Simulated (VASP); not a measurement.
# TaO2 (P4_2/mnm) in VASP: a series of runs, part 2 of 2

VASP 6.6.1. The steps go on from the part before.

## 3. Single point, PBEsol (strain -0.080 along x and y, -0.040 along z)

The input, INCAR:

```
SYSTEM = TaO2
PREC = Accurate ; ENCUT = 520
EDIFF = 1E-7 ; ISMEAR = 0
SIGMA = 0.15 ; LREAL = .False.
LASPH = .True. ; NELM = 60
ALGO = Normal ; ISIF = 2
LWAVE = .False. ; LCHARG = .False.
GGA = PS ; NBANDS = 32
```

The input, KPOINTS:

```
Automatic mesh
0
Gamma
  10 10 16
  0 0 0
```

The input, POSCAR:

```
TaO2
1.0
    4.5548691946      0.0000000000      0.0000000000
    0.0000000000      4.5548691946      0.0000000000
    0.0000000000      0.0000000000      2.7367911739
Ta O
2 4
Direct
    0.0000000000      0.0000000000      0.5000000000
    0.5000000000      0.5000000000      0.0000000000
    0.7134360094      0.2865639906      0.5000000000
    0.2865639906      0.7134360094      0.5000000000
    0.2134360094      0.2134360094      0.0000000000
    0.7865639906      0.7865639906      0.0000000000
```

Potentials or basis: VASP PAW PBE potentials, release 64 (Ta_pv, O).

Started as:

```
> cat potpaw_PBE.64/Ta_pv/POTCAR potpaw_PBE.64/O/POTCAR > POTCAR
> mpirun -np 1 vasp_std > vasp.out
```

OUTCAR:

```text
SYSTEM = TaO2
   PREC = Accurate
   ENCUT = 520
   EDIFF = 1E-7
   ISMEAR = 0
   LREAL = .False.
   LASPH = .True.
   NELM = 60
   ISIF = 2
   GGA = PS

 ion  position               nearest neighbor table
   1  0.000  0.000  0.500-   3 1.85   4 1.85   5 1.94   6 1.94   5 1.94   6 1.94   2 3.50   2 3.50
                             2 3.50   2 3.50   2 3.50   2 3.50   2 3.50   2 3.50
   2  0.500  0.500  0.000-   5 1.85   6 1.85   3 1.94   4 1.94   3 1.94   4 1.94   1 3.50   1 3.50
                             1 3.50   1 3.50   1 3.50   1 3.50   1 3.50   1 3.50
   3  0.713  0.287  0.500-   1 1.85   2 1.94   2 1.94
   4  0.287  0.713  0.500-   1 1.85   2 1.94   2 1.94
   5  0.213  0.213  0.000-   2 1.85   1 1.94   1 1.94
   6  0.787  0.787  0.000-   2 1.85   1 1.94   1 1.94

  LATTYP: Found a simple tetragonal cell.
 ALAT       =     4.5548691946
 C/A-ratio  =     0.6008495649

  Lattice vectors:

 A1 = (   4.5548691946,   0.0000000000,   0.0000000000)
 A2 = (   0.0000000000,   4.5548691946,   0.0000000000)
 A3 = (   0.0000000000,   0.0000000000,   2.7367911739)

Analysis of symmetry for initial positions (statically):
=====================================================================
 Subroutine PRICEL returns:
 Original cell was already a primitive cell.

 Routine SETGRP: Setting up the symmetry group for a
 simple tetragonal supercell.

 Subroutine GETGRP returns: Found 16 space group operations
 (whereof  8 operations were pure point group operations)
 out of a pool of 16 trial point group operations.

The static configuration has the point symmetry D_2h.
 The point group associated with its full space group is D_4h.

Analysis of symmetry for dynamics (positions and initial velocities):
=====================================================================
 Subroutine PRICEL returns:
 Original cell was already a primitive cell.

 Routine SETGRP: Setting up the symmetry group for a
 simple tetragonal supercell.

 Subroutine GETGRP returns: Found 16 space group operations
 (whereof  8 operations were pure point group operations)
[... 130 lines left out ...]
     AMIX     =   0.40;   BMIX     =  1.00
     AMIX_MAG =   1.60;   BMIX_MAG =  1.00
  volume/ion in A,a.u.               =       9.46        63.86
  Fermi-wavevector in a.u.,A,eV,Ry     =   1.526147  2.883999 31.689652  2.329124
  Thomas-Fermi vector in A             =   2.634220
   LORBIT       =      0    0 simple, 1 ext, 2 COOP (PROOUT), +10 PAW based schemes
   GGA     = PS    functional components
   LHFCALC =     F    Hartree Fock is set to
   AEXX    =    0.0000 exact exchange contribution
   IVDW    =     0    specifies the selected vdW correction
   LEPSILON=     F    determine dielectric tensor
   LRPA    =     F    only Hartree local field effects (RPA)
 non-spin polarized calculation
 Gauss-broadening in eV      SIGMA  =   0.15
  energy-cutoff  :      520.00
  volume of cell :       56.78
 maximum number of plane-waves:      1554
 NGX is ok and might be reduce to    36
   NGX = 17   NGY = 17   NGZ = 11

 number of electron      45.9999996 magnetization

 Free energy of the ion-electron system (eV)
  ---------------------------------------------------
  ext. energy  EPLUGINS =         0.00000000
  ---------------------------------------------------
  free energy    TOTEN  =       -58.48083248 eV

  energy without entropy =      -58.45684606  energy(sigma->0) =      -58.46883927

 E-fermi :   8.2248     XC(G=0): -12.8789

 val. band max:        8.2105069716   @ k =   0.2000   0.2000   0.3750
 cond. band min:       8.2303417758   @ k =   0.2000   0.2000   0.3125
 fundamental gap:      0.0198348042
 Fermi energy:         8.2247657062

 k-point     1 :       0.0000    0.0000    0.0000
  band No.  band energies     occupation
      1     -28.5414      2.00000
      2     -28.5414      2.00000
      3     -27.9275      2.00000
      4     -27.9275      2.00000
      5     -27.3722      2.00000
      6     -27.2776      2.00000
[... 829 lines left out ...]
     31      15.8861      0.00000
     32      15.9180      0.00000

 [... further k-points ...]
[... 5 lines left out ...]
  --------------------------------------------------------------------------------------
  -------------------------------------------------------------------------------------
  Total       34.9747314     34.9747314     28.5448154      0.0000000      0.0000000      0.0000000
  in kB      986.8962301    986.8962301    805.4606735      0.0000000      0.0000000      0.0000000
  external PRESSURE =     926.4177113 kB  Pullay stress =       0.0000000 kB

 VOLUME and BASIS-vectors are now :
 -----------------------------------------------------------------------------
  energy-cutoff  :      520.00
  volume of cell :       56.78
      direct lattice vectors                 reciprocal lattice vectors
     4.554869195  0.000000000  0.000000000     0.219545273  0.000000000  0.000000000
     0.000000000  4.554869195  0.000000000     0.000000000  0.219545273  0.000000000
     0.000000000  0.000000000  2.736791174     0.000000000  0.000000000  0.365391415

 POSITION                                       TOTAL-FORCE (eV/Angst)
 -----------------------------------------------------------------------------------
      0.00000      0.00000      1.36840         0.000000      0.000000     -0.000000
      2.27743      2.27743      0.00000         0.000000      0.000000     -0.000000
      3.24961      1.30526      1.36840        -0.358407      0.358407     -0.000000
      1.30526      3.24961      1.36840         0.358407     -0.358407     -0.000000
      0.97217      0.97217      0.00000        -0.358407     -0.358407     -0.000000
      3.58270      3.58270      0.00000         0.358407      0.358407      0.000000
 -----------------------------------------------------------------------------------
    total drift:                                0.000000     -0.000000     -0.000000

  FREE ENERGIE OF THE ION-ELECTRON SYSTEM (eV)
  ---------------------------------------------------
  free  energy   TOTEN  =       -58.4808324751 eV

  energy  without entropy=      -58.4568460615  energy(sigma->0) =      -58.46883927
```

It took 96 s on 1 thread of Intel Xeon 6975P-C (Granite Rapids), shared host; peak memory 0.37 GiB.

What came out:

* Free energy: -58.4808 eV
* Pressure: 92.6 GPa
* Largest force: 0.507 eV/Å
* Band gap on the k mesh: zero (band 23 reaches 9.91 eV, above the bottom of band 24 at 6.44 eV)

Forces in eV/Å, atoms in the order of the input:
```
Ta   0.000  0.000  0.000
Ta   0.000  0.000  0.000
O   -0.358  0.358  0.000
O    0.358 -0.358  0.000
O   -0.358 -0.358  0.000
O    0.358  0.358  0.000
```

Levels at points of the mesh, in eV from the Fermi level:
```
           k point  band 21  band 22  band 23  band 24  band 25  band 26
(0.00, 0.00, 0.00)    -4.78    -4.09    -2.04    -1.44     0.37     1.80
(0.50, 0.00, 0.00)    -5.04    -5.04    -0.62    -0.62     2.78     2.78
(0.50, 0.50, 0.00)    -5.14    -5.14    -1.79    -1.79     1.91     1.91
(0.00, 0.00, 0.50)    -5.37    -5.37     1.69     1.69     1.99     1.99
(0.50, 0.00, 0.50)    -5.26    -5.26    -0.84    -0.84     2.94     2.94
(0.50, 0.50, 0.50)    -4.81    -4.81     1.05     1.05     1.08     1.08
```

Caveat: the cell differs from its parent crystal (strain -0.080 along x and y, -0.040 along z); the PAW data sets were made with another functional, which shifts forces and pressure a little; spin-orbit coupling is left out, which moves the levels of the heavy elements.

## 4. Single point, PBEsol (strain -0.080 along x and y, +0.000 along z)

The input, INCAR:

```
SYSTEM = TaO2
ALGO = Normal ; EDIFF = 1E-6
ENCUT = 520 ; GGA = PS
ISIF = 2 ; ISMEAR = 0
LASPH = .TRUE. ; LCHARG = .FALSE.
LREAL = .FALSE. ; LWAVE = .FALSE.
NBANDS = 32 ; NELM = 100
PREC = Accurate ; SIGMA = 0.15
```

The input, KPOINTS:

```
k-points
0
G
  10 10 16
  0 0 0
```

POSCAR: that of step 3 with these lines changed.

```diff
@@ -4,3 +4,3 @@
     0.0000000000      4.5548691946      0.0000000000
-    0.0000000000      0.0000000000      2.7367911739
+    0.0000000000      0.0000000000      2.8508241395
 Ta O
```

Started as:

```
> cat potpaw_PBE.64/Ta_pv/POTCAR potpaw_PBE.64/O/POTCAR > POTCAR
> mpirun -np 1 vasp_std > vasp.out
```

It took 91 s on 1 thread of Intel Xeon 6975P-C (Granite Rapids), shared host; peak memory 0.38 GiB.

It converged, with:

```yaml
Free_energy: -59.4184 eV
Pressure: 69.3 GPa
Largest_force: 1.702 eV/Å
Band_gap_on_the_k_mesh: zero (band 23 reaches 9.61 eV, above the bottom of band 24 at 6.36 eV)
```

Forces in eV/Å, atoms in the order of the input:
```
Ta   0.000  0.000  0.000
Ta   0.000  0.000  0.000
O   -1.203  1.203  0.000
O    1.203 -1.203  0.000
O   -1.203 -1.203  0.000
O    1.203  1.203  0.000
```

Stress tensor (GPa, compression positive):
```
80.23  0.00  0.00
 0.00 80.23  0.00
 0.00  0.00 47.30
```

Levels at points of the mesh, in eV from the Fermi level:
```tsv
k point	band 19	band 20	band 21	band 22	band 23	band 24	band 25	band 26	band 27	band 28
(0.00, 0.00, 0.00)	-4.96	-4.85	-4.85	-4.13	-1.85	-1.22	0.30	1.29	1.29	3.14
(0.50, 0.00, 0.00)	-6.07	-6.07	-5.01	-5.01	-0.52	-0.52	2.48	2.48	2.64	2.64
(0.50, 0.50, 0.00)	-5.37	-5.37	-5.32	-5.32	-1.55	-1.55	1.41	1.41	3.00	3.00
(0.00, 0.00, 0.50)	-7.13	-7.13	-5.36	-5.36	1.70	1.70	1.91	1.91	3.58	3.58
(0.50, 0.00, 0.50)	-5.96	-5.96	-5.35	-5.35	-0.74	-0.74	2.83	2.83	3.73	3.73
(0.50, 0.50, 0.50)	-6.12	-6.12	-4.81	-4.81	0.99	0.99	1.11	1.11	3.79	3.79
```

Caveat: the cell differs from its parent crystal (strain -0.080 along x and y, +0.000 along z); the PAW data sets were made with another functional, which shifts forces and pressure a little; spin-orbit coupling is left out, which moves the levels of the heavy elements.

## 5. Single point, PBEsol (strain -0.040 along x and y, -0.080 along z)

The input, INCAR:

```
PREC = Accurate
ENCUT = 520
EDIFF = 1E-6
ISMEAR = 0
SIGMA = 0.15
LREAL = False
LASPH = True
NELM = 100
ALGO = Normal
ISIF = 2
LWAVE = False
LCHARG = True
GGA = PS
LELF = True
LVHAR = True
NBANDS = 32
```

The input, KPOINTS:

```
regular mesh
0
Gamma
  10 10 16
```

POSCAR: that of step 4 with these lines changed.

```diff
@@ -2,5 +2,5 @@
 1.0
-    4.5548691946      0.0000000000      0.0000000000
-    0.0000000000      4.5548691946      0.0000000000
-    0.0000000000      0.0000000000      2.8508241395
+    4.7529069856      0.0000000000      0.0000000000
+    0.0000000000      4.7529069856      0.0000000000
+    0.0000000000      0.0000000000      2.6227582083
 Ta O
```

Potentials or basis: VASP PAW PBE potentials, release 64 (Ta_pv, O).

Started as:

```
> cat potpaw_PBE.64/Ta_pv/POTCAR potpaw_PBE.64/O/POTCAR > POTCAR
> mpirun -np 1 vasp_std > vasp.out
```

OUTCAR:

```text
PREC = Accurate
   ENCUT = 520
   EDIFF = 1E-6
   ISMEAR = 0
   LREAL = False
   LASPH = True
   NELM = 100
   ISIF = 2
   GGA = PS

 ion  position               nearest neighbor table
   1  0.000  0.000  0.500-   3 1.93   4 1.93   5 1.94   6 1.94   5 1.94   6 1.94
   2  0.500  0.500  0.000-   5 1.93   6 1.93   3 1.94   4 1.94   3 1.94   4 1.94
   3  0.713  0.287  0.500-   1 1.93   2 1.94   2 1.94
   4  0.287  0.713  0.500-   1 1.93   2 1.94   2 1.94
   5  0.213  0.213  0.000-   2 1.93   1 1.94   1 1.94
   6  0.787  0.787  0.000-   2 1.93   1 1.94   1 1.94

  LATTYP: Found a simple tetragonal cell.
 ALAT       =     4.7529069856
 C/A-ratio  =     0.5518219095

  Lattice vectors:

 A1 = (   4.7529069856,   0.0000000000,   0.0000000000)
 A2 = (   0.0000000000,   4.7529069856,   0.0000000000)
 A3 = (   0.0000000000,   0.0000000000,   2.6227582083)

Analysis of symmetry for initial positions (statically):
=====================================================================
 Subroutine PRICEL returns:
[... 178 lines left out ...]
  free energy    TOTEN  =       -59.67347100 eV

  energy without entropy =      -59.65486850  energy(sigma->0) =      -59.66416975

 E-fermi :   7.2494     XC(G=0): -12.6048

 val. band max:        7.2335917399   @ k =   0.4000   0.4000   0.1875
 cond. band min:       7.2624972328   @ k =   0.3000   0.3000   0.3750
 fundamental gap:      0.0289054930
 Fermi energy:         7.2493809700

 k-point     1 :       0.0000    0.0000    0.0000
  band No.  band energies     occupation
      1     -29.0731      2.00000
      2     -29.0731      2.00000
      3     -28.6719      2.00000
      4     -28.6719      2.00000
      5     -27.7867      2.00000
      6     -27.7316      2.00000
[... 829 lines left out ...]
     31      15.0094      0.00000
     32      15.0479      0.00000

 [... further k-points ...]
[... 5 lines left out ...]
  --------------------------------------------------------------------------------------
  -------------------------------------------------------------------------------------
  Total       22.4398192     22.4398192     30.6012468      0.0000000      0.0000000      0.0000000
  in kB      606.8104476    606.8104476    827.5091757      0.0000000      0.0000000      0.0000000
  external PRESSURE =     680.3766903 kB  Pullay stress =       0.0000000 kB

 VOLUME and BASIS-vectors are now :
 -----------------------------------------------------------------------------
  energy-cutoff  :      520.00
  volume of cell :       59.25
      direct lattice vectors                 reciprocal lattice vectors
     4.752906986  0.000000000  0.000000000     0.210397553  0.000000000  0.000000000
     0.000000000  4.752906986  0.000000000     0.000000000  0.210397553  0.000000000
     0.000000000  0.000000000  2.622758208     0.000000000  0.000000000  0.381277998

 POSITION                                       TOTAL-FORCE (eV/Angst)
 -----------------------------------------------------------------------------------
      0.00000      0.00000      1.31138         0.000000      0.000000     -0.000000
      2.37645      2.37645      0.00000         0.000000      0.000000     -0.000000
      3.39089      1.36201      1.31138         1.069426     -1.069426     -0.000000
      1.36201      3.39089      1.31138        -1.069426      1.069426     -0.000000
      1.01444      1.01444      0.00000         1.069426      1.069426      0.000000
      3.73847      3.73847      0.00000        -1.069426     -1.069426     -0.000000
 -----------------------------------------------------------------------------------
    total drift:                                0.000000     -0.000000     -0.000000

  FREE ENERGIE OF THE ION-ELECTRON SYSTEM (eV)
  ---------------------------------------------------
  free  energy   TOTEN  =       -59.6734709955 eV

  energy  without entropy=      -59.6548684986  energy(sigma->0) =      -59.66416975
```

stdout:

```text
POSCAR found type information on POSCAR TaO
 POSCAR found :  2 types and       6 ions
 scaLAPACK will be used
 -----------------------------------------------------------------------------
|                                                                             |
|                                                                             |
|     You enforced a specific xc type in the INCAR file but a different       |
|     I HOPE YOU KNOW WHAT YOU ARE DOING!                                     |
|                                                                             |
 -----------------------------------------------------------------------------

 LDA part: xc-table for (Slater+PW92), standard interpolation
 POSCAR, INCAR and KPOINTS ok, starting setup
 FFT: planning ... GRIDC
 FFT: planning ... GRID_SOFT
 FFT: planning ... GRID
 WAVECAR not read
 entering main loop
```

Run time: 90 s. Hardware: 1 thread of Intel Xeon 6975P-C (Granite Rapids), shared host; peak memory 0.38 GiB.

Results:

```
Free energy            : -59.6735 eV
Pressure               : 68.0 GPa
Largest force          : 1.512 eV/Å
Band gap on the k mesh : zero (band 23 reaches 8.59 eV, above the bottom of band 24 at 5.11 eV)
```

Forces in eV/Å, atoms in the order of the input:
```
Ta   0.000  0.000  0.000
Ta   0.000  0.000  0.000
O    1.069 -1.069  0.000
O   -1.069  1.069  0.000
O    1.069  1.069  0.000
O   -1.069 -1.069  0.000
```

Stress tensor (GPa, compression positive):
```
60.68  0.00  0.00
 0.00 60.68  0.00
 0.00  0.00 82.75
```

Levels at points of the mesh, in eV from the Fermi level:
```tsv
k point	band 19	band 20	band 21	band 22	band 23	band 24	band 25	band 26	band 27	band 28
(0.00, 0.00, 0.00)	-4.45	-4.45	-3.82	-3.69	-2.28	-1.89	0.67	2.75	2.75	3.98
(0.50, 0.00, 0.00)	-4.55	-4.55	-4.51	-4.51	-1.03	-1.03	3.02	3.02	3.70	3.70
(0.50, 0.50, 0.00)	-5.05	-5.05	-4.12	-4.12	-2.14	-2.14	2.82	2.82	3.61	3.61
(0.00, 0.00, 0.50)	-6.31	-6.31	-4.93	-4.93	1.32	1.32	1.99	1.99	6.36	6.36
(0.50, 0.00, 0.50)	-5.21	-5.21	-4.77	-4.77	-0.80	-0.80	2.73	2.73	6.32	6.32
(0.50, 0.50, 0.50)	-5.32	-5.32	-4.34	-4.34	0.71	0.71	1.32	1.32	6.32	6.32
```

Caveat: the cell differs from its parent crystal (strain -0.040 along x and y, -0.080 along z); the PAW data sets were made with another functional, which shifts forces and pressure a little; spin-orbit coupling is left out, which moves the levels of the heavy elements.

## 6. The runs side by side

| cell | gap on the mesh (eV) | pressure (GPa) | largest force (eV/Å) |
| --- | --- | --- | --- |
| a = 4.555, b = 4.555, c = 2.623 Å, 6 atoms | none | 122.0 | 1.02 |
| a = 4.555, b = 4.555, c = 2.737 Å, 6 atoms | none | 92.6 | 0.51 |
| a = 4.555, b = 4.555, c = 2.851 Å, 6 atoms | none | 69.3 | 1.70 |
| a = 4.753, b = 4.753, c = 2.623 Å, 6 atoms | none | 68.0 | 1.51 |

Alike in all rows: task single point; level PBEsol; potentials or basis VASP PAW PBE potentials, release 64 (Ta_pv, O); no spin polarisation; k mesh 10 × 10 × 16; cutoff (eV) 520; smearing gaussian 0.15 eV.

Caveats: the PAW data sets were made with another functional, which shifts forces and pressure a little; spin-orbit coupling is left out, which moves the levels of the heavy elements.

Absolute energies hang on the potentials; compare differences alone.
